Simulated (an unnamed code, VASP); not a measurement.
## Cross-check of SiO2 between VASP and the unnamed code

Aim: how closely do two programs agree when they are given the same cell, functional and k mesh? The cell is taken from a series of runs on this material, whose earlier steps may have relaxed, scaled, displaced or heated it; both programs get it as it stands.

Method: plane waves, with VASP 6.6.1 beside it; PBE, in the unnamed code.

### Step 1. The starting structure

The structure is trigonal, space group P3_221 (No. 154). The conventional cell has a = 4.816 Å, b = 4.816 Å, c = 5.298 Å, α = 90.00°, β = 90.00°, γ = 120.00°. Nearest to Si lie 4 O at 1.57 to 1.58 Å. Nearest to O lie 2 Si at 1.57 to 1.58 Å. Farther neighbours and most contacts between anions are not listed.

As a file:

```xyz
9
Lattice="4.8160 0.0000 0.0000 -2.4080 4.1708 0.0000 0.0000 0.0000 5.2980" Properties=species:S:1:pos:R:3 pbc="T T T"
Si    1.2769    2.2116    0.0000
Si   -1.1311    1.9591    1.7660
Si    2.2622    0.0000    3.5320
O     0.7679    3.5620    4.6680
O    -1.0607    3.0548    2.9020
O     0.2929    1.7248    1.1360
O     2.7009    2.4460    0.6300
O     3.1759    0.6088    2.3960
O     1.3473    1.1160    4.1620
```

### Step 2. VASP: single point, PBE, pair 1

With cell and atoms fixed, the geometry can't cause a difference; cores, projectors, grids and the points listed under the comparison can.

Lines of VASP's logs that name or quote its potential files are left out.

File INCAR:

```
SYSTEM = SiO2
PREC = Accurate
ENCUT = 520
EDIFF = 1E-06
NELM = 120
ISMEAR = 0
SIGMA = 0.01
LREAL = .FALSE.
ALGO = Normal
GGA = PE
NBANDS = 33
LORBIT = 11
LWAVE = .FALSE.
LCHARG = .FALSE.
ISIF = 2
LASPH = .TRUE.
GGA_COMPAT = .FALSE.
EFERMI = MIDGAP
KPAR = 2
```

File POSCAR:

```
SiO2
1.0
    4.8159979614      0.0000000000      0.0000000000
   -2.4079989807      4.1707765791      0.0000000000
    0.0000000000      0.0000000000      5.2979935104
Si O
3 6
Direct
    0.5302700000      0.5302700000      0.0000000000
    0.0000000000      0.4697300000      0.3333333333
    0.4697300000      0.0000000000      0.6666666667
    0.5864600000      0.8540400000      0.8810866667
    0.1459600000      0.7324200000      0.5477533333
    0.2675800000      0.4135400000      0.2144200000
    0.8540400000      0.5864600000      0.1189133333
    0.7324200000      0.1459600000      0.4522466667
    0.4135400000      0.2675800000      0.7855800000
```

File KPOINTS:

```
Automatic mesh
0
Gamma
6 6 5
0 0 0
```

Potentials, in the order of the species: Si and O (PBE family, release 64).

On the command line:

```sh
mpirun -np 2 vasp_std
```

Numbers of over 12 decimals in the logs are rounded to 6 here.

What it wrote:

```text
[banner, memory and clock lines left out]
running    2 mpi-ranks, on    1 nodes
 distrk:  each k-point on    1 cores,    2 groups
 distr:  one band on    1 cores,    1 groups

 POSCAR found type information on POSCAR SiO
 POSCAR found :  2 types and       9 ions
 LDA part: xc-table for (Slater+PW92), standard interpolation
 POSCAR, INCAR and KPOINTS ok, starting setup
 FFT: planning ... GRIDC
 FFT: planning ... GRID_SOFT
 FFT: planning ... GRID
 WAVECAR not read
 entering main loop
       N       E                     dE             d eps       ncg     rms          rms(c)
DAV:   1     0.284393023608E+03    0.28439E+03   -0.25803E+04  1782   0.136E+03
DAV:   2    -0.629772236036E+02   -0.34737E+03   -0.33581E+03  2287   0.315E+02
DAV:   3    -0.803735974000E+02   -0.17396E+02   -0.17330E+02  2259   0.751E+01
DAV:   4    -0.805562492502E+02   -0.18265E+00   -0.18247E+00  2244   0.863E+00
DAV:   5    -0.805588647703E+02   -0.26155E-02   -0.26147E-02  2236   0.102E+00    0.277E+01
DAV:   6    -0.704661858924E+02    0.10093E+02   -0.36044E+01  2074   0.329E+01    0.133E+01
DAV:   7    -0.704224512727E+02    0.43735E-01   -0.11557E+00  2276   0.534E+00    0.477E+00
DAV:   8    -0.704151238501E+02    0.73274E-02   -0.70527E-02  2122   0.191E+00    0.169E+00
DAV:   9    -0.704257407538E+02   -0.10617E-01   -0.28949E-02  2236   0.114E+00    0.314E-01
DAV:  10    -0.704273562508E+02   -0.16155E-02   -0.27110E-03  2098   0.296E-01    0.846E-02
DAV:  11    -0.704273869369E+02   -0.30686E-04   -0.39850E-04  2260   0.125E-01    0.213E-02
DAV:  12    -0.704274029677E+02   -0.16031E-04   -0.19159E-05  2187   0.259E-02    0.699E-03
DAV:  13    -0.704274068925E+02   -0.39249E-05   -0.50192E-06  2036   0.130E-02    0.506E-03
DAV:  14    -0.704274072486E+02   -0.35604E-06   -0.65202E-07  1562   0.495E-03
   1 F= -.70427407E+02 E0= -.70427407E+02  d E =0.000000E+00
```

Parts of OUTCAR (step 2):

```text
ion  position               nearest neighbor table
   1  0.530  0.530  0.000-   4 1.57   7 1.57   9 1.58   6 1.58   3 3.00   3 3.00   2 3.00   2 3.00

  LATTYP: Found a hexagonal cell.
 ALAT       =     4.8159979614
 C/A-ratio  =     1.1000821746

 Subroutine GETGRP returns: Found  6 space group operations
 (whereof  2 operations were pure point group operations)

The static configuration has the point symmetry C_2 .
 The point group associated with its full space group is D_3 .

 Found     27 irreducible k-points:

   k-points           NKPTS =     27   k-points in BZ     NKDIM =     27   number of bands    NBANDS=     33

   dimension x,y,z NGX =    36 NGY =   36 NGZ =   40
   dimension x,y,z NGXF=    72 NGYF=   72 NGZF=   80

   ENCUT  =  520.0 eV  38.22 Ry    6.18 a.u.   8.95  8.95  9.85*2*pi/ulx,y,z

   NELECT =      48.0000    total number of electrons

 k-points in reciprocal lattice and weights: Automatic mesh
   0.00000000  0.00000000  0.00000000       0.006
   0.16666667 -0.00000000  0.00000000       0.033
   0.33333333 -0.00000000  0.00000000       0.033
   0.50000000 -0.00000000  0.00000000       0.017
   0.16666667  0.16666667  0.00000000       0.033
   0.33333333  0.16666667  0.00000000       0.067
   0.33333333  0.33333333  0.00000000       0.011
   0.00000000  0.00000000  0.20000000       0.011
   0.16666667 -0.00000000  0.20000000       0.033
[...]
-0.16666667  0.50000000  0.40000000       0.067
   0.33333333  0.33333333  0.40000000       0.022

 average (electrostatic) potential at core
       1 -85.6003       2 -85.6003       3 -85.6003       4 -71.9193       5 -71.9193
       6 -71.9193       7 -71.9193       8 -71.9193       9 -71.9193

 E-fermi :   4.7800

 k-point     1 :       0.0000    0.0000    0.0000
  band No.  band energies     occupation
    ...
     20       0.4996      2.00000
     21       0.4996      2.00000
     22       0.8656      2.00000
     23       1.2183      2.00000
     24       1.2183      2.00000
     25       7.9887      0.00000
     26      11.2106      0.00000
     27      11.2106      0.00000
     28      11.7336      0.00000
     29      11.7336      0.00000
    ...

 k-point     2 :       0.1667   -0.0000    0.0000
  band No.  band energies     occupation
    ...
     20       0.4339      2.00000
     21       0.4990      2.00000
     22       0.7473      2.00000
     23       1.2826      2.00000
     24       1.3201      2.00000
     25       8.4180      0.00000
     26      11.2337      0.00000
     27      11.2871      0.00000
     28      11.7909      0.00000
     29      11.8761      0.00000
    ...

 k-point     3 :       0.3333   -0.0000    0.0000
  band No.  band energies     occupation
    ...
     20       0.3833      2.00000
     21       0.4782      2.00000
     22       0.6802      2.00000
     23       1.3050      2.00000
     24       1.4737      2.00000
     25       9.4393      0.00000
     26      11.3416      0.00000
     27      11.4649      0.00000
     28      11.9076      0.00000
     29      12.2273      0.00000
    ...

  Total       14.4116308     14.4116308     14.5560270     -0.0000000     -0.0000000      0.0000000
  in kB      216.9746850    216.9746850    219.1486462     -0.0000000     -0.0000000      0.0000000
  external PRESSURE =     217.6993388 kB  Pullay stress =       0.0000000 kB

  energy-cutoff  :      520.00
  volume of cell :      106.42
      direct lattice vectors                 reciprocal lattice vectors
     4.815997961  0.000000000  0.000000000     0.207641284  0.119881751  0.000000000
    -2.407998981  4.170776579  0.000000000     0.000000000  0.239763502  0.000000000
     0.000000000  0.000000000  5.297993510     0.000000000  0.000000000  0.188750703

 POSITION                                       TOTAL-FORCE (eV/Angst)
 -----------------------------------------------------------------------------------
      1.27689      2.21164      0.00000        -0.006564     -0.011368      0.000000
     -1.13111      1.95914      1.76600        -0.006564      0.011368      0.000000
      2.26222      0.00000      3.53200         0.013127     -0.000000      0.000000
      0.76786      3.56201      4.66799         0.427432      0.915069      0.518012
     -1.06072      3.05476      2.90199        -1.006189     -0.087368      0.518012
      0.29286      1.72478      1.13600         0.578757     -0.827701      0.518012
      2.70086      2.44599      0.63000         0.578757      0.827701     -0.518012
      3.17586      0.60877      2.39600         0.427432     -0.915069     -0.518012
      1.34728      1.11602      4.16200        -1.006189      0.087368     -0.518012
 -----------------------------------------------------------------------------------
    total drift:                                0.000044      0.000076      0.000000

  FREE ENERGIE OF THE ION-ELECTRON SYSTEM (eV)
  ---------------------------------------------------
  free  energy   TOTEN  =       -70.4274072486 eV

  energy  without entropy=      -70.4274072486  energy(sigma->0) =      -70.42740725

 total charge
# of ion       s       p       d       tot
------------------------------------------
    1        0.671   1.092   0.000   1.763
    2        0.671   1.092   0.000   1.763
    3        0.671   1.092   0.000   1.763
    4        1.557   3.755   0.000   5.312
    5        1.557   3.755   0.000   5.312
    6        1.557   3.755   0.000   5.312
    7        1.557   3.755   0.000   5.312
    8        1.557   3.755   0.000   5.312
    9        1.557   3.755   0.000   5.312
--------------------------------------------------
tot         11.354  25.808   0.000  37.161

[... 3 further parts left out ...]
```

The run ends at a pressure of 21.77 GPa, with forces up to 1.1 eV/Å.

### Step 3. The unnamed code: single point, PBE, pair 1

The unnamed code runs on its default PAW (the set named soft_2) files.

The same cell, functional and mesh now go to the unnamed code, which takes its cutoff from its data sets.

File input.yaml:

```yaml
crystal:
  lattice:
    - [4.8159979614, 0.0, 0.0]
    - [-2.4079989807, 4.1707765791, 0.0]
    - [0.0, 0.0, 5.2979935104]
  atoms:
    - { symbol: Si, position: [0.53027, 0.53027, 0.0] }
    - { symbol: Si, position: [0.0, 0.46973, 0.3333333333] }
    - { symbol: Si, position: [0.46973, 0.0, 0.6666666667] }
    - { symbol: O, position: [0.58646, 0.85404, 0.8810866667] }
    - { symbol: O, position: [0.14596, 0.73242, 0.5477533333] }
    - { symbol: O, position: [0.26758, 0.41354, 0.21442] }
    - { symbol: O, position: [0.85404, 0.58646, 0.1189133333] }
    - { symbol: O, position: [0.73242, 0.14596, 0.4522466667] }
    - { symbol: O, position: [0.41354, 0.26758, 0.78558] }
kpoints:
  mp_grid: { grid: [6, 6, 5] }
scf:
  occupations: { method: fixed }
hamiltonian:
  xc: pbe
  pseudopotentials: { kind: paw }
output:
  optics:
    e_range: [0, 14]
    de: 0.05
    sigma: 0.1
    nscf_kmesh: { grid: [6, 6, 4] }
    bands: { spectra_wanted_up_to: 14 }
```

On the command line:

```sh
dft run input.yaml --threads 4 --pin off --max-ram 8192MiB --backend cpu --events-out ev --progress --plain --runs-dir out
```

What it wrote:

```text
Engine: dft, aarch64-unknown-linux-gnu
Pseudopotentials: kind: paw
Pseudopotential: Si, paw, valence charge 4, recommended cutoff 420 eV (normal), Si.paw
Pseudopotential: O, paw, valence charge 6, recommended cutoff 420 eV (normal), O.paw
Functional definition: PBE
  parameter kappa = 0.804
  parameter beta = 0.066725
  exchange = pbe_x(kappa = kappa, mu = beta*pi^2/3)
  correlation = pbe_c(beta = beta)
Crystal: 9 atoms, lattice volume = 106.418 Å³
Basis set: ecut = 420 eV, 2009 PW (Γ)
Bands: 33, of which v1, the nominal top of the filled ones, is band 24 counted from 1 (23 counted from 0)
Symmetry: 6 space group operations
Space group: P3221 (ITA 154), of the structure as read, at distance tolerance 4.7e-5 Å
k-points: 27 of 180 (time reversal used)
Non-local potential: Si, projectors of the file, l = 0: 2, l = 1: 2, l = 2: 2
Non-local potential: O, projectors of the file, l = 0: 2, l = 1: 2, l = 2: 1
PAW form: soft (Blöchl's): semilocal exchange-correlation on the pseudo side does not see the compensation charge
PAW one-centre angular grid: Si, 110 points (default); XC on 64 Gauss nodes
PAW one-centre angular grid: O, 110 points (default); XC on 64 Gauss nodes
Initial density: superposition of atomic densities (neutral atoms: chi_scale 0, normalization atom), corrected by the library's trained network
Initial wavefunctions: pseudopotential atomic-orbital guess
Functional: x = pbe(κ = 0.804, μ = 0.219515), c = pbe(β = 0.066725)
SCF iter   1: F=—  HF=-5321.536300 eV  |F-HF|=—  |Δ(HF+E_count)|=         —  Δρ=1.23e-3  dr2=5.72e-4  ethr=1.77e-3  ⟨swp⟩=5.0  Hψ=4066  notcnv=0  defer=167
preconditioner: auto → Resta (q_TF=auto, 2.389 Å⁻¹)  ε∞=3.0  [insulator: Δε(μ)=6.412 eV  Ē_g=17.645 eV  n_scr=22 (ndim 8)  ℏωp=24.9 eV  f_vac=0.097  ε∞_Penn≈3.0]
SCF iter   2: F=—  HF=-5321.538130 eV  |F-HF|=—  |Δ(HF+E_count)|=   1.83e-3  Δρ=6.46e-4  dr2=1.17e-4  ethr=1.19e-6  ⟨swp⟩=2.1  Hψ=1752  notcnv=0  defer=188
SCF iter   3: F=—  HF=-5321.538641 eV  |F-HF|=—  |Δ(HF+E_count)|=   5.11e-4  Δρ=2.13e-4  dr2=2.56e-5  ethr=2.43e-7  ⟨swp⟩=2.0  Hψ=1391  notcnv=0  defer=188
SCF iter   4: F=—  HF=-5321.538684 eV  |F-HF|=—  |Δ(HF+E_count)|=   4.33e-5  Δρ=4.06e-5  dr2=1.01e-6  ethr=5.33e-8  ⟨swp⟩=2.2  Hψ=1364  notcnv=0  defer=161
SCF iter   5: F=—  HF=-5321.538684 eV  |F-HF|=—  |Δ(HF+E_count)|=   5.45e-8  Δρ=1.31e-5  dr2=1.14e-7  ethr=2.10e-9  ⟨swp⟩=2.0  Hψ=1257  notcnv=0  defer=122
SCF iter   6: F=—  HF=-5321.538684 eV  |F-HF|=—  |Δ(HF+E_count)|=   3.31e-7  Δρ=1.71e-6  dr2=3.02e-9  ethr=2.38e-10  ⟨swp⟩=2.0  Hψ=1463  notcnv=0  defer=124
SCF iter   7: F=—  HF=-5321.538684 eV  |F-HF|=—  |Δ(HF+E_count)|=   7.17e-9  Δρ=3.52e-7  dr2=9.88e-11  ethr=6.29e-12  ⟨swp⟩=2.0  Hψ=1381  notcnv=0  defer=124
SCF iter   8: F=-5321.538684 eV  HF=-5321.538684 eV  |F-HF|=4.55e-12  |Δ(HF+E_count)|=  2.40e-10  Δρ=5.69e-8  dr2=2.93e-12  ethr=1.00e-12  ⟨swp⟩=12.8  Hψ=4387  notcnv=0
SCF 1 converged in 8 iterations: F = -5321.538684 eV  dr2 = 2.93e-12
  greatest PAW one-centre occupation: 0.867 electrons in one spin orbital (limit 2), on the O atom at site 8 (counted from 0), in its partial waves of l = 0
NSCF: frozen V_eff on 24 k-points
output.optics: what the bands over the 56 summed would add to eps1, eps2 and the energy-loss function is held between a lower and an upper bound (7 Lanczos steps). eps1, eps2 and their loss function (loss_summed_bands) are given on every row as the summed bands alone make them. Along an axis, on a row where the two bounds hold the loss function to about 1 % of the greater of itself and 0.5 % of |1/eps|, its cell (loss_completed) is given, with the completed eps1 and eps2 that it is formed of (a cell that is left empty reads nan in the table and null in the record). The two bounds hold it so along every axis on all 281 rows up to 14.000 eV. [rest of the remark cut]
SCF converged after 8 iterations
Free energy (F): -5321.538684 eV
Harris-Foulkes:  -5321.538684 eV  (|F-HF|=4.55e-12)
Internal energy: -5321.538684 eV  (E = F + TS)
E sigma→0 (E₀):  -5321.538684 eV
Fermi energy:    3.107427 eV
--- Per-component energies (eV) ---
  E_band       = -184.805179
  E_kinetic    = 1223.754228
  E_local      = -2910.594281  (includes V_loc(G=0)·N_el)
  E_nonlocal   = 365.682472
  E_hartree    = 1043.043759
  E_xc         = -617.148983
  E_vxc        = -716.871696  (∫ρ·V_xc dr)
  E_paw        = -2496.601575  (= ΣΔE_a)
  E_vpaw       = -232.879201  (= ΣTr[D̂ρ^β])
  E_aug_tail   = 0.015822  (compensation charges beyond the density's cutoff)
  E_ewald      = -1929.690124
  E_smearing   = -0.000000  (= −TS)
  E_closure    = 0.000000  (closes the sum)
  Σ components = -5321.538684   (vs F -5321.538684, Δ=0.00e0)
--- Band table (eV; the first three rows and the last of 27) ---
  k-point 0: bands = [... 20 lower, 2.0342, 2.4013, 2.7585, 2.7585, 9.5202, 12.7620, 12.7620, 13.2813, ... 5 higher]
  k-point 1: bands = [... 20 lower, 2.0106, 2.5058, 2.8085, 2.9780, 9.9222, 12.6388, 12.6909, 12.9355, ... 5 higher]
  k-point 2: bands = [... 20 lower, 1.8398, 2.7621, 2.9871, 2.9904, 10.9209, 12.0731, 12.4038, 12.9381, ... 5 higher]
  k-point 26: bands = [... 20 lower, 2.1427, 2.3917, 2.4221, 2.6280, 12.9693, 13.0003, 13.3656, 13.6842, ... 5 higher]
```

The job ended after 43 s (4 threads of Arm Neoverse V1, shared host; peak memory 0.96 GiB).

In the SCF lines HF is the Harris–Foulkes energy and dr2 the Hartree energy of the density residual, in eV; the loop may stop once dr2 is under the threshold and the program's other checks hold. Hψ counts applications of the Hamiltonian.

### Step 4. Comparison

Known differences besides the potentials themselves: fixed occupations in the unnamed code, narrow Gaussian smearing in VASP; the cutoff is 420 eV in the unnamed code and 520 eV in VASP. Total energies have different zeros and are not compared.

The two programs side by side:

| quantity | unnamed code | VASP | difference |
| --- | --- | --- | --- |
| gap on the k mesh (eV) | 6.413 | 6.418 | -0.005 |

A gap on the mesh is an upper bound, since the band edges may lie between its points.

### Step 5. VASP: single point, PBE, pair 2

A single point takes one fixed geometry, so differences don't come from the geometry; what else differs is listed under the comparison. The cell compared in this pair holds 108.68 Å³, against 106.42 Å³ for the pair before.

INCAR is that of step 2.

POSCAR, as its differences from that of step 2:

```diff
@@ -2,5 +2,5 @@
 1.0
-    4.8159979614      0.0000000000      0.0000000000
-   -2.4079989807      4.1707765791      0.0000000000
-    0.0000000000      0.0000000000      5.2979935104
+    4.8499145575      0.0000000000      0.0000000000
+   -2.4249572788      4.2001492129      0.0000000000
+    0.0000000000      0.0000000000      5.3353045531
 Si O
```

KPOINTS is that of step 2.

On the command line:

```sh
mpirun -np 2 vasp_std
```

What it wrote:

```text
[... set-up lines as in an earlier step ...]
 entering main loop
       N       E                     dE             d eps       ncg     rms          rms(c)
DAV:   1     0.278888882807E+03    0.27889E+03   -0.25912E+04  1798   0.136E+03
DAV:   2    -0.631296216935E+02   -0.34202E+03   -0.33130E+03  2259   0.311E+02
DAV:   3    -0.804357749192E+02   -0.17306E+02   -0.17243E+02  2260   0.746E+01
DAV:   4    -0.806166734530E+02   -0.18090E+00   -0.18074E+00  2244   0.857E+00
[...]
DAV:  12    -0.706998723145E+02   -0.13086E-04   -0.18295E-05  2236   0.253E-02    0.839E-03
DAV:  13    -0.706998757481E+02   -0.34336E-05   -0.53866E-06  1956   0.134E-02    0.478E-03
DAV:  14    -0.706998761538E+02   -0.40567E-06   -0.74901E-07  1580   0.524E-03
   1 F= -.70699876E+02 E0= -.70699876E+02  d E =0.000000E+00
```

Hardware: 2 MPI ranks of Intel Xeon Platinum 8488C (Sapphire Rapids), shared host.

From OUTCAR (step 5):

```text
  Total       11.0858105     11.0858105     11.1750759     -0.0000000     -0.0000000     -0.0000000
  in kB      163.4255715    163.4255715    164.7415100     -0.0000000     -0.0000000     -0.0000000
  external PRESSURE =     163.8642176 kB  Pullay stress =       0.0000000 kB

 POSITION                                       TOTAL-FORCE (eV/Angst)
 -----------------------------------------------------------------------------------
      1.28588      2.22721      0.00000        -0.010720     -0.018568     -0.000000
     -1.13908      1.97294      1.77843        -0.010720      0.018568     -0.000000
      2.27815      0.00000      3.55687         0.021441      0.000000     -0.000000
      0.77327      3.58710      4.70087         0.323942      0.691420      0.382570
     -1.06819      3.07627      2.92243        -0.760758     -0.065167      0.382570
      0.29492      1.73693      1.14400         0.436816     -0.626252      0.382570
      2.71988      2.46322      0.63444         0.436816      0.626252     -0.382570
      3.19823      0.61305      2.41287         0.323942     -0.691420     -0.382570
      1.35676      1.12388      4.19131        -0.760758      0.065167     -0.382570
 -----------------------------------------------------------------------------------
    total drift:                                0.000038      0.000066      0.000001

  FREE ENERGIE OF THE ION-ELECTRON SYSTEM (eV)
  ---------------------------------------------------
  free  energy   TOTEN  =       -70.6998761538 eV

  energy  without entropy=      -70.6998761538  energy(sigma->0) =      -70.69987615

[... 1 part as in an earlier step ...]

[... 2 further parts left out ...]
[key lines of the parts left out:]
E-fermi :   4.5434
```

The run ends at a pressure of 16.39 GPa, with forces up to 0.85 eV/Å.

(Part 1 of 2 ends here.)

[Lines on the potential files, build, host, timing and source positions are cut from VASP's logs without a mark.]

[Logs are printed without paths, hosts, clocks, repeated set-up lines and the standing remarks that a program may print on its own settings, such as how far it seeks lower states.]

[Hosts, paths, dates, database ids (printed as entryN), source tags and the programs' standing remarks are cut or masked in the printed files.]

[VASP runs that did not converge can be left out without a line of their own.]
